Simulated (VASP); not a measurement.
# Band gap of MgTe: mesh and cell

Aim: test what besides the functional moves the gap of MgTe. The starting structure is a computed structure from the Materials Project. Cell and atoms stay as given unless a step says otherwise.

Method: Kohn-Sham DFT with plane waves and PAW; LDA, in VASP 6.6.1.

## 1. Set-up

The structure is cubic, space group Fm-3m (No. 225). Conventional cell: a = 5.945 Å, b = 5.945 Å, c = 5.945 Å, α = 90.00°, β = 90.00°, γ = 90.00°. Nearest to Te lie 6 Mg at 2.97 Å. Mg has 6 Te at 2.97 Å nearest. Farther neighbours and most contacts between anions are not listed.

## 2. Reference bands

The input, INCAR:

```
SYSTEM = MgTe
PREC = Accurate
ENCUT = 350
EDIFF = 1E-06
NELM = 100
ISMEAR = 0
SIGMA = 0.03
LREAL = .FALSE.
ALGO = Normal
GGA = CA
NBANDS = 16
LORBIT = 11
LWAVE = .FALSE.
LCHARG = .FALSE.
KPAR = 4
LASPH = .TRUE.
```

The input, POSCAR:

```
MgTe
1.0
    0.0000000000      2.9723952200      2.9723952200
    2.9723952200      0.0000000000      2.9723952200
    2.9723952200      2.9723952200      0.0000000000
Te Mg
1 1
Direct
    0.5000000000      0.5000000000      0.5000000000
    0.0000000000      0.0000000000      0.0000000000
```

The input, KPOINTS:

```
Automatic mesh
0
Gamma
6 6 6
0 0 0
```

The input, KPOINTS_OPT:

```
Line mode
10
Line-mode
Reciprocal
  0.00000000   0.00000000   0.00000000 GAMMA
  0.50000000   0.00000000   0.50000000 X

  0.50000000   0.00000000   0.50000000 X
  0.50000000   0.25000000   0.75000000 W

  0.50000000   0.25000000   0.75000000 W
  0.37500000   0.37500000   0.75000000 K

  0.37500000   0.37500000   0.75000000 K
  0.00000000   0.00000000   0.00000000 GAMMA

  0.00000000   0.00000000   0.00000000 GAMMA
  0.50000000   0.50000000   0.50000000 L

  0.50000000   0.50000000   0.50000000 L
  0.62500000   0.25000000   0.62500000 U

  0.62500000   0.25000000   0.62500000 U
  0.50000000   0.25000000   0.75000000 W

  0.50000000   0.25000000   0.75000000 W
  0.50000000   0.50000000   0.50000000 L

  0.50000000   0.50000000   0.50000000 L
  0.37500000   0.37500000   0.75000000 K

  0.62500000   0.25000000   0.62500000 U
  0.50000000   0.00000000   0.50000000 X
```

Potentials, in the order of the species: Te and Mg (LDA family, release 64).

Launch:

```console
> mpirun -np 4 vasp_std
```

What it wrote:

```text
[banner, memory and clock lines left out]
running    4 mpi-ranks, on    1 nodes
 distrk:  each k-point on    1 cores,    4 groups
 distr:  one band on    1 cores,    1 groups

 POSCAR found type information on POSCAR TeMg
 POSCAR found :  2 types and       2 ions
 LDA part: xc-table for (Slater(with rela. corr.)+CA(PZ))
 , standard interpolation
 POSCAR, INCAR and KPOINTS ok, starting setup
 FFT: planning ... GRIDC
 FFT: planning ... GRID_SOFT
 FFT: planning ... GRID
 WAVECAR not read
 entering main loop
       N       E                     dE             d eps       ncg     rms          rms(c)
DAV:   1     0.152965034547E+02    0.15297E+02   -0.24120E+03   512   0.277E+02
DAV:   2    -0.664183265987E+01   -0.21938E+02   -0.21095E+02   696   0.612E+01
DAV:   3    -0.753754479494E+01   -0.89571E+00   -0.89474E+00   648   0.124E+01
DAV:   4    -0.754687302347E+01   -0.93282E-02   -0.93278E-02   648   0.148E+00
DAV:   5    -0.754705183865E+01   -0.17882E-03   -0.17881E-03   672   0.186E-01    0.329E+00
DAV:   6    -0.734915514549E+01    0.19790E+00   -0.23121E-01   560   0.127E+00    0.215E+00
DAV:   7    -0.730247506220E+01    0.46680E-01   -0.14767E-01   616   0.105E+00    0.814E-01
DAV:   8    -0.730019107703E+01    0.22840E-02   -0.90393E-03   552   0.351E-01    0.186E-01
DAV:   9    -0.730018238128E+01    0.86957E-05   -0.63812E-04   648   0.877E-02    0.615E-02
DAV:  10    -0.730015354765E+01    0.28834E-04   -0.94033E-05   600   0.302E-02    0.137E-02
DAV:  11    -0.730015380593E+01   -0.25827E-06   -0.84325E-06   672   0.102E-02
   1 F= -.73001538E+01 E0= -.73001538E+01  d E =-.888124E-12
 Start KPOINTS_OPT (optional k-point list driver)
k-point batch [1-16\100]
       N       E                     dE             ncg
DAV:   1     0.396348168865E+03   -0.21020E+04      512
DAV:   2     0.615676625993E+02   -0.33478E+03      672
DAV:   3     0.465072020049E+02   -0.15060E+02      672
DAV:   4     0.463625233708E+02   -0.14468E+00      648
DAV:   5     0.463602319884E+02   -0.22914E-02      704
DAV:   6     0.463601774812E+02   -0.54507E-04      680
DAV:   7     0.463601759776E+02   -0.15036E-05      648
DAV:   8     0.463601759197E+02   -0.57949E-07      528
[...]
k-point batch [97-100\100]
       N       E                     dE             ncg
DAV:   1     0.268269564384E+04   -0.92139E+03      136
DAV:   2     0.259787127466E+04   -0.84824E+02      168
DAV:   3     0.259475662215E+04   -0.31147E+01      184
DAV:   4     0.259471990292E+04   -0.36719E-01      144
DAV:   5     0.259471907759E+04   -0.82533E-03      176
DAV:   6     0.259471905259E+04   -0.25006E-04      160
DAV:   7     0.259471905174E+04   -0.84188E-06      184
```

Elapsed: 5 s, on 4 MPI ranks of Intel Xeon 6975P-C (Granite Rapids), shared host; peak memory 0.53 GiB.

The logs omit lines about the potential files and the build; timing stands in the text.

Parts of OUTCAR (step 2):

```text
ion  position               nearest neighbor table
   1  0.500  0.500  0.500-   2 2.97   2 2.97   2 2.97   2 2.97   2 2.97   2 2.97
   2  0.000  0.000  0.000-   1 2.97   1 2.97   1 2.97   1 2.97   1 2.97   1 2.97

  LATTYP: Found a face centered cubic cell.
 ALAT       =     5.9447904400

 Subroutine GETGRP returns: Found 48 space group operations
 (whereof 48 operations were pure point group operations)

The static configuration has the point symmetry O_h .

 Found     16 irreducible k-points:

   k-points           NKPTS =     16   k-points in BZ     NKDIM =     16   number of bands    NBANDS=     16

   dimension x,y,z NGX =    28 NGY =   28 NGZ =   28
   dimension x,y,z NGXF=    56 NGYF=   56 NGZF=   56

   ENCUT  =  350.0 eV  25.72 Ry    5.07 a.u.   6.41  6.41  6.41*2*pi/ulx,y,z

   NELECT =       8.0000    total number of electrons

 k-points in reciprocal lattice and weights: Automatic mesh
   0.00000000  0.00000000  0.00000000       0.005
   0.16666667  0.00000000  0.00000000       0.037
   0.33333333  0.00000000  0.00000000       0.037
   0.50000000  0.00000000  0.00000000       0.019
   0.16666667  0.16666667  0.00000000       0.028
   0.33333333  0.16666667  0.00000000       0.111
   0.50000000  0.16666667  0.00000000       0.111
  -0.33333333  0.16666667  0.00000000       0.111
  -0.16666667  0.16666667  0.00000000       0.056
[...]
-0.33333333  0.33333333  0.16666667       0.111
  -0.33333333  0.50000000  0.16666667       0.056

 average (electrostatic) potential at core
       1 -89.6564       2 -37.5016

 E-fermi :   4.6259

 k-point     1 :       0.0000    0.0000    0.0000
  band No.  band energies     occupation
      1      -7.0357      2.00000
      2       4.4201      2.00000
      3       4.4201      2.00000
      4       4.4201      2.00000
      5       6.4493      0.00000
      6      10.4094      0.00000
      7      10.4094      0.00000
      8      10.4094      0.00000
      9      12.6267      0.00000
    ...

 k-point     2 :       0.1667    0.0000    0.0000
  band No.  band energies     occupation
      1      -6.8109      2.00000
      2       2.5856      2.00000
      3       4.2713      2.00000
      4       4.2713      2.00000
      5       7.6303      0.00000
      6      10.3220      0.00000
      7      10.3618      0.00000
      8      10.3618      0.00000
      9      11.3835      0.00000
    ...

 k-point     3 :       0.3333    0.0000    0.0000
  band No.  band energies     occupation
      1      -6.2622      2.00000
      2       0.4682      2.00000
      3       4.0221      2.00000
      4       4.0221      2.00000
      5       7.6684      0.00000
      6       9.2297      0.00000
      7       9.2297      0.00000
      8      10.6982      0.00000
      9      12.6705      0.00000
    ...

  Total       -0.8166357     -0.8166357     -0.8166357     -0.0000000     -0.0000000     -0.0000000
  in kB      -24.9108912    -24.9108912    -24.9108912     -0.0000000     -0.0000000     -0.0000000
  external PRESSURE =     -24.9108912 kB  Pullay stress =       0.0000000 kB

  energy-cutoff  :      350.00
  volume of cell :       52.52
      direct lattice vectors                 reciprocal lattice vectors
     0.000000000  2.972395220  2.972395220    -0.168214508  0.168214508  0.168214508
     2.972395220  0.000000000  2.972395220     0.168214508 -0.168214508  0.168214508
     2.972395220  2.972395220  0.000000000     0.168214508  0.168214508 -0.168214508

 POSITION                                       TOTAL-FORCE (eV/Angst)
 -----------------------------------------------------------------------------------
      2.97240      2.97240      2.97240         0.000000      0.000000      0.000000
      0.00000      0.00000      0.00000        -0.000000     -0.000000     -0.000000
 -----------------------------------------------------------------------------------
    total drift:                                0.000000      0.000000      0.000000

  FREE ENERGIE OF THE ION-ELECTRON SYSTEM (eV)
  ---------------------------------------------------
  free  energy   TOTEN  =        -7.3001538059 eV

  energy  without entropy=       -7.3001538059  energy(sigma->0) =       -7.30015381

 total charge
# of ion       s       p       d       tot
------------------------------------------
    1        1.352   2.136   0.014   3.501
    2        0.154   0.115   0.025   0.293
--------------------------------------------------
tot          1.506   2.250   0.039   3.795

[... 3 further parts left out ...]
```

Spin-orbit coupling is off here; with elements this heavy it can split and shift levels by tenths of an eV. At this level the cell is under a tension of 2.5 GPa, so at these settings it is away from equilibrium.

The reference gap is 0.332 eV.

## 3. Bands with cell and atoms relaxed by LDA

Against step 2 the input has another starting structure. The cell comes from a relaxation at this level, not shown (49.87 Å³).

INCAR is that of step 2.

The input, POSCAR:

```
MgTe
1.0
    0.0000000000      2.9214945658      2.9214945658
    2.9214945658      0.0000000000      2.9214945658
    2.9214945658      2.9214945658      0.0000000000
Te Mg
1 1
Direct
    0.5000000000      0.5000000000      0.5000000000
    0.0000000000      0.0000000000      0.0000000000
```

KPOINTS is that of step 2.

KPOINTS_OPT is that of step 2.

Launch:

```console
> mpirun -np 4 vasp_std
```

What it wrote:

```text
[... set-up lines as in an earlier step ...]
 entering main loop
       N       E                     dE             d eps       ncg     rms          rms(c)
DAV:   1     0.145093625299E+02    0.14509E+02   -0.23278E+03   520   0.273E+02
DAV:   2    -0.669216065441E+01   -0.21202E+02   -0.20285E+02   728   0.602E+01
DAV:   3    -0.754092844818E+01   -0.84877E+00   -0.84813E+00   640   0.119E+01
DAV:   4    -0.754916265095E+01   -0.82342E-02   -0.82340E-02   712   0.140E+00
[...]
DAV:   9    -0.732164604675E+01    0.16835E-05   -0.50632E-04   664   0.826E-02    0.617E-02
DAV:  10    -0.732162345904E+01    0.22588E-04   -0.68320E-05   616   0.270E-02    0.169E-02
DAV:  11    -0.732162344490E+01    0.14133E-07   -0.79232E-06   656   0.948E-03
   1 F= -.73216234E+01 E0= -.73216234E+01  d E =-.684071E-19
 Start KPOINTS_OPT (optional k-point list driver)
k-point batch [1-16\100]
       N       E                     dE             ncg
DAV:   1     0.428831236467E+03   -0.20715E+04      520
DAV:   2     0.107196895764E+03   -0.32163E+03      656
DAV:   3     0.953000977739E+02   -0.11897E+02      648
DAV:   4     0.951796257183E+02   -0.12047E+00      648
DAV:   5     0.951773001857E+02   -0.23255E-02      712
DAV:   6     0.951772478334E+02   -0.52352E-04      680
DAV:   7     0.951772466140E+02   -0.12194E-05      632
DAV:   8     0.951772465732E+02   -0.40831E-07      560
[...]
k-point batch [97-100\100]
       N       E                     dE             ncg
DAV:   1     0.285432930943E+04   -0.84734E+03      136
DAV:   2     0.277588934201E+04   -0.78440E+02      152
DAV:   3     0.277348881657E+04   -0.24005E+01      192
DAV:   4     0.277345472671E+04   -0.34090E-01      136
DAV:   5     0.277345388067E+04   -0.84604E-03      192
DAV:   6     0.277345385595E+04   -0.24722E-04      152
DAV:   7     0.277345385520E+04   -0.75200E-06      192
```

The job ended after 5 s (4 MPI ranks; peak memory 0.54 GiB; 17 s of CPU time).

Parts of OUTCAR (step 3):

```text
  Total        0.0041123      0.0041123      0.0041123      0.0000000      0.0000000      0.0000000
  in kB        0.1321134      0.1321134      0.1321134      0.0000000      0.0000000      0.0000000
  external PRESSURE =       0.1321134 kB  Pullay stress =       0.0000000 kB

 POSITION                                       TOTAL-FORCE (eV/Angst)
 -----------------------------------------------------------------------------------
      2.92149      2.92149      2.92149        -0.000000      0.000000      0.000000
      0.00000      0.00000      0.00000         0.000000     -0.000000     -0.000000
 -----------------------------------------------------------------------------------
    total drift:                                0.000000      0.000000      0.000000

  FREE ENERGIE OF THE ION-ELECTRON SYSTEM (eV)
  ---------------------------------------------------
  free  energy   TOTEN  =        -7.3216234449 eV

  energy  without entropy=       -7.3216234449  energy(sigma->0) =       -7.32162344

[... 1 part as in an earlier step ...]

[... 2 further parts left out ...]
[key lines of the parts left out:]
E-fermi :   5.1359
```

With cell and atoms relaxed by LDA the gap is 0.362 eV, +0.031 eV from the reference.

## 4. Bands with an 8×8×8 mesh

Against step 2 the input has an 8×8×8 mesh.

INCAR is that of step 3.

The input, POSCAR:

```
MgTe
1.0
    0.0000000000      2.9723952200      2.9723952200
    2.9723952200      0.0000000000      2.9723952200
    2.9723952200      2.9723952200      0.0000000000
Te Mg
1 1
Direct
    0.5000000000      0.5000000000      0.5000000000
    0.0000000000      0.0000000000      0.0000000000
```

The input, KPOINTS:

```
Automatic mesh
0
Gamma
8 8 8
0 0 0
```

KPOINTS_OPT is that of step 3.

Launch:

```console
> mpirun -np 4 vasp_std
```

What it wrote:

```text
[... set-up lines as in an earlier step ...]
 entering main loop
       N       E                     dE             d eps       ncg     rms          rms(c)
DAV:   1     0.135772803519E+02    0.13577E+02   -0.23314E+03   952   0.274E+02
DAV:   2    -0.674791122317E+01   -0.20325E+02   -0.19660E+02  1280   0.594E+01
DAV:   3    -0.754361147929E+01   -0.79570E+00   -0.79506E+00  1128   0.116E+01
DAV:   4    -0.755243754324E+01   -0.88261E-02   -0.88258E-02  1240   0.141E+00
[...]
DAV:  10    -0.730917456666E+01    0.35831E-04   -0.11374E-04  1144   0.326E-02    0.129E-02
DAV:  11    -0.730917494477E+01   -0.37811E-06   -0.10318E-05  1256   0.113E-02    0.164E-02
DAV:  12    -0.730917476986E+01    0.17492E-06   -0.19732E-07   672   0.191E-03
   1 F= -.73091748E+01 E0= -.73091748E+01  d E =-.703563E-13
 Start KPOINTS_OPT (optional k-point list driver)
k-point batch [1-29\100]
       N       E                     dE             ncg
DAV:   1     0.600710132322E+03   -0.45619E+04      952
DAV:   2     0.339099014015E+02   -0.56680E+03     1224
DAV:   3     0.125808919493E+02   -0.21329E+02     1184
DAV:   4     0.123505929012E+02   -0.23030E+00     1184
DAV:   5     0.123458781206E+02   -0.47148E-02     1224
DAV:   6     0.123457573841E+02   -0.12074E-03     1192
DAV:   7     0.123457539957E+02   -0.33884E-05     1200
DAV:   8     0.123457539036E+02   -0.92099E-07      872
[...]
k-point batch [88-100\100]
       N       E                     dE             ncg
DAV:   1     0.368171354125E+04   -0.26324E+04      424
DAV:   2     0.341613726423E+04   -0.26558E+03      528
DAV:   3     0.340629669444E+04   -0.98406E+01      600
DAV:   4     0.340617441523E+04   -0.12228E+00      472
DAV:   5     0.340617164797E+04   -0.27673E-02      624
DAV:   6     0.340617156932E+04   -0.78653E-04      488
DAV:   7     0.340617156681E+04   -0.25097E-05      624
DAV:   8     0.340617156674E+04   -0.64967E-07      384
```

Wall time 6.4 s (4 MPI ranks); peak memory 0.57 GiB.

From OUTCAR (step 4):

```text
  Total       -0.8328129     -0.8328129     -0.8328129      0.0000000      0.0000000      0.0000000
  in kB      -25.4043678    -25.4043678    -25.4043678      0.0000000      0.0000000      0.0000000
  external PRESSURE =     -25.4043678 kB  Pullay stress =       0.0000000 kB

 POSITION                                       TOTAL-FORCE (eV/Angst)
 -----------------------------------------------------------------------------------
      2.97240      2.97240      2.97240        -0.000000     -0.000000     -0.000000
      0.00000      0.00000      0.00000         0.000000      0.000000      0.000000
 -----------------------------------------------------------------------------------
    total drift:                                0.000000      0.000000      0.000000

  FREE ENERGIE OF THE ION-ELECTRON SYSTEM (eV)
  ---------------------------------------------------
  free  energy   TOTEN  =        -7.3091747699 eV

  energy  without entropy=       -7.3091747699  energy(sigma->0) =       -7.30917477

[... 1 part as in an earlier step ...]

[... 2 further parts left out ...]
[key lines of the parts left out:]
E-fermi :   4.6213
```

With an 8×8×8 mesh the gap is 0.338 eV, +0.006 eV from the reference.

## 5. Comparison

```csv
run,gap (eV),change (eV),core minutes
reference,0.332,-,0.333
cell and atoms relaxed by LDA,0.362,0.031,0.333
an 8×8×8 mesh,0.338,0.006,0.427
```

Core minutes are wall time times ranks of the run shown, on a shared host.

## 6. Outcome

| Quantity | Value |
| --- | --- |
| reference gap | 0.332 eV |
| gap with cell and atoms relaxed by LDA | 0.362 eV |
| gap with an 8×8×8 mesh | 0.338 eV |

What this shows: Among the runs that read a gap along the path, the one with cell and atoms relaxed by LDA moves it most, by +0.031 eV. On finer settings it changes by +0.006 eV with an 8×8×8 mesh. The functional's own error isn't tested here. Further runs on this material are not shown.

[Lines on the potential files, build, host, timing and source positions are cut from VASP's logs without a mark.]

[Logs are printed without paths, hosts, clocks, repeated set-up lines and the standing remarks that a program may print on its own settings, such as how far it seeks lower states.]

[Hosts, paths, dates, database ids (printed as entryN), source tags and the programs' standing remarks are cut or masked in the printed files.]
